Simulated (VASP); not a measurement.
Input:

```cif
data_CeO2
_chemical_formula_sum 'Ce1 O2'
_space_group_name_H-M_alt 'P 1'
_space_group_IT_number 1
_cell_length_a 3.83082
_cell_length_b 3.83082
_cell_length_c 3.83082
_cell_angle_alpha 60.000
_cell_angle_beta 60.000
_cell_angle_gamma 60.000
loop_
_space_group_symop_operation_xyz
  'x, y, z'
loop_
_atom_site_label
_atom_site_type_symbol
_atom_site_fract_x
_atom_site_fract_y
_atom_site_fract_z
_atom_site_occupancy
Ce1 Ce 0.00000 0.00000 0.00000 1
O1 O 0.25000 0.25000 0.25000 1
O2 O 0.75000 0.75000 0.75000 1
```

Level of theory: MS2 meta-GGA, VASP's PBE PAW potentials (set 64) (plane waves; VASP). Run with 520 eV cut-off, 7×7×7 Γ-centred mesh, Gaussian smearing of 0.050 eV, potentials Ce O.

Q: Give the energy at these volumes per atom, relative to the lowest: 12.43, 12.83, 13.23, 13.62, 14.02 Å³.

A: 34.0, 8.5, 0.0, 5.9, 24.1 meV/atom. A third-order Birch-Murnaghan fit gives B0 = 192 GPa and B0′ = 4.4.

Measured: bulk modulus 220 GPa (computed value off by -12.6 %), as given by High Pressure Brillouin Spectroscopy and X-ray Diffraction of Cerium Dioxide, PMC8269805; a 5.391 Å at 0 K (computed value off by +0.5 %), as given by Stimac et al., (2024), arXiv:2411.06536 [extrapolated to 0 K]. The calculation is for a static lattice, while the measured bulk modulus holds thermal and zero-point effects. These usually soften a lattice, so they don't explain why the computed value is too low.

The compound is CeO2 in the fluorite structure. It was relaxed first. The run is not spin-polarised, so no magnetic state was tried.
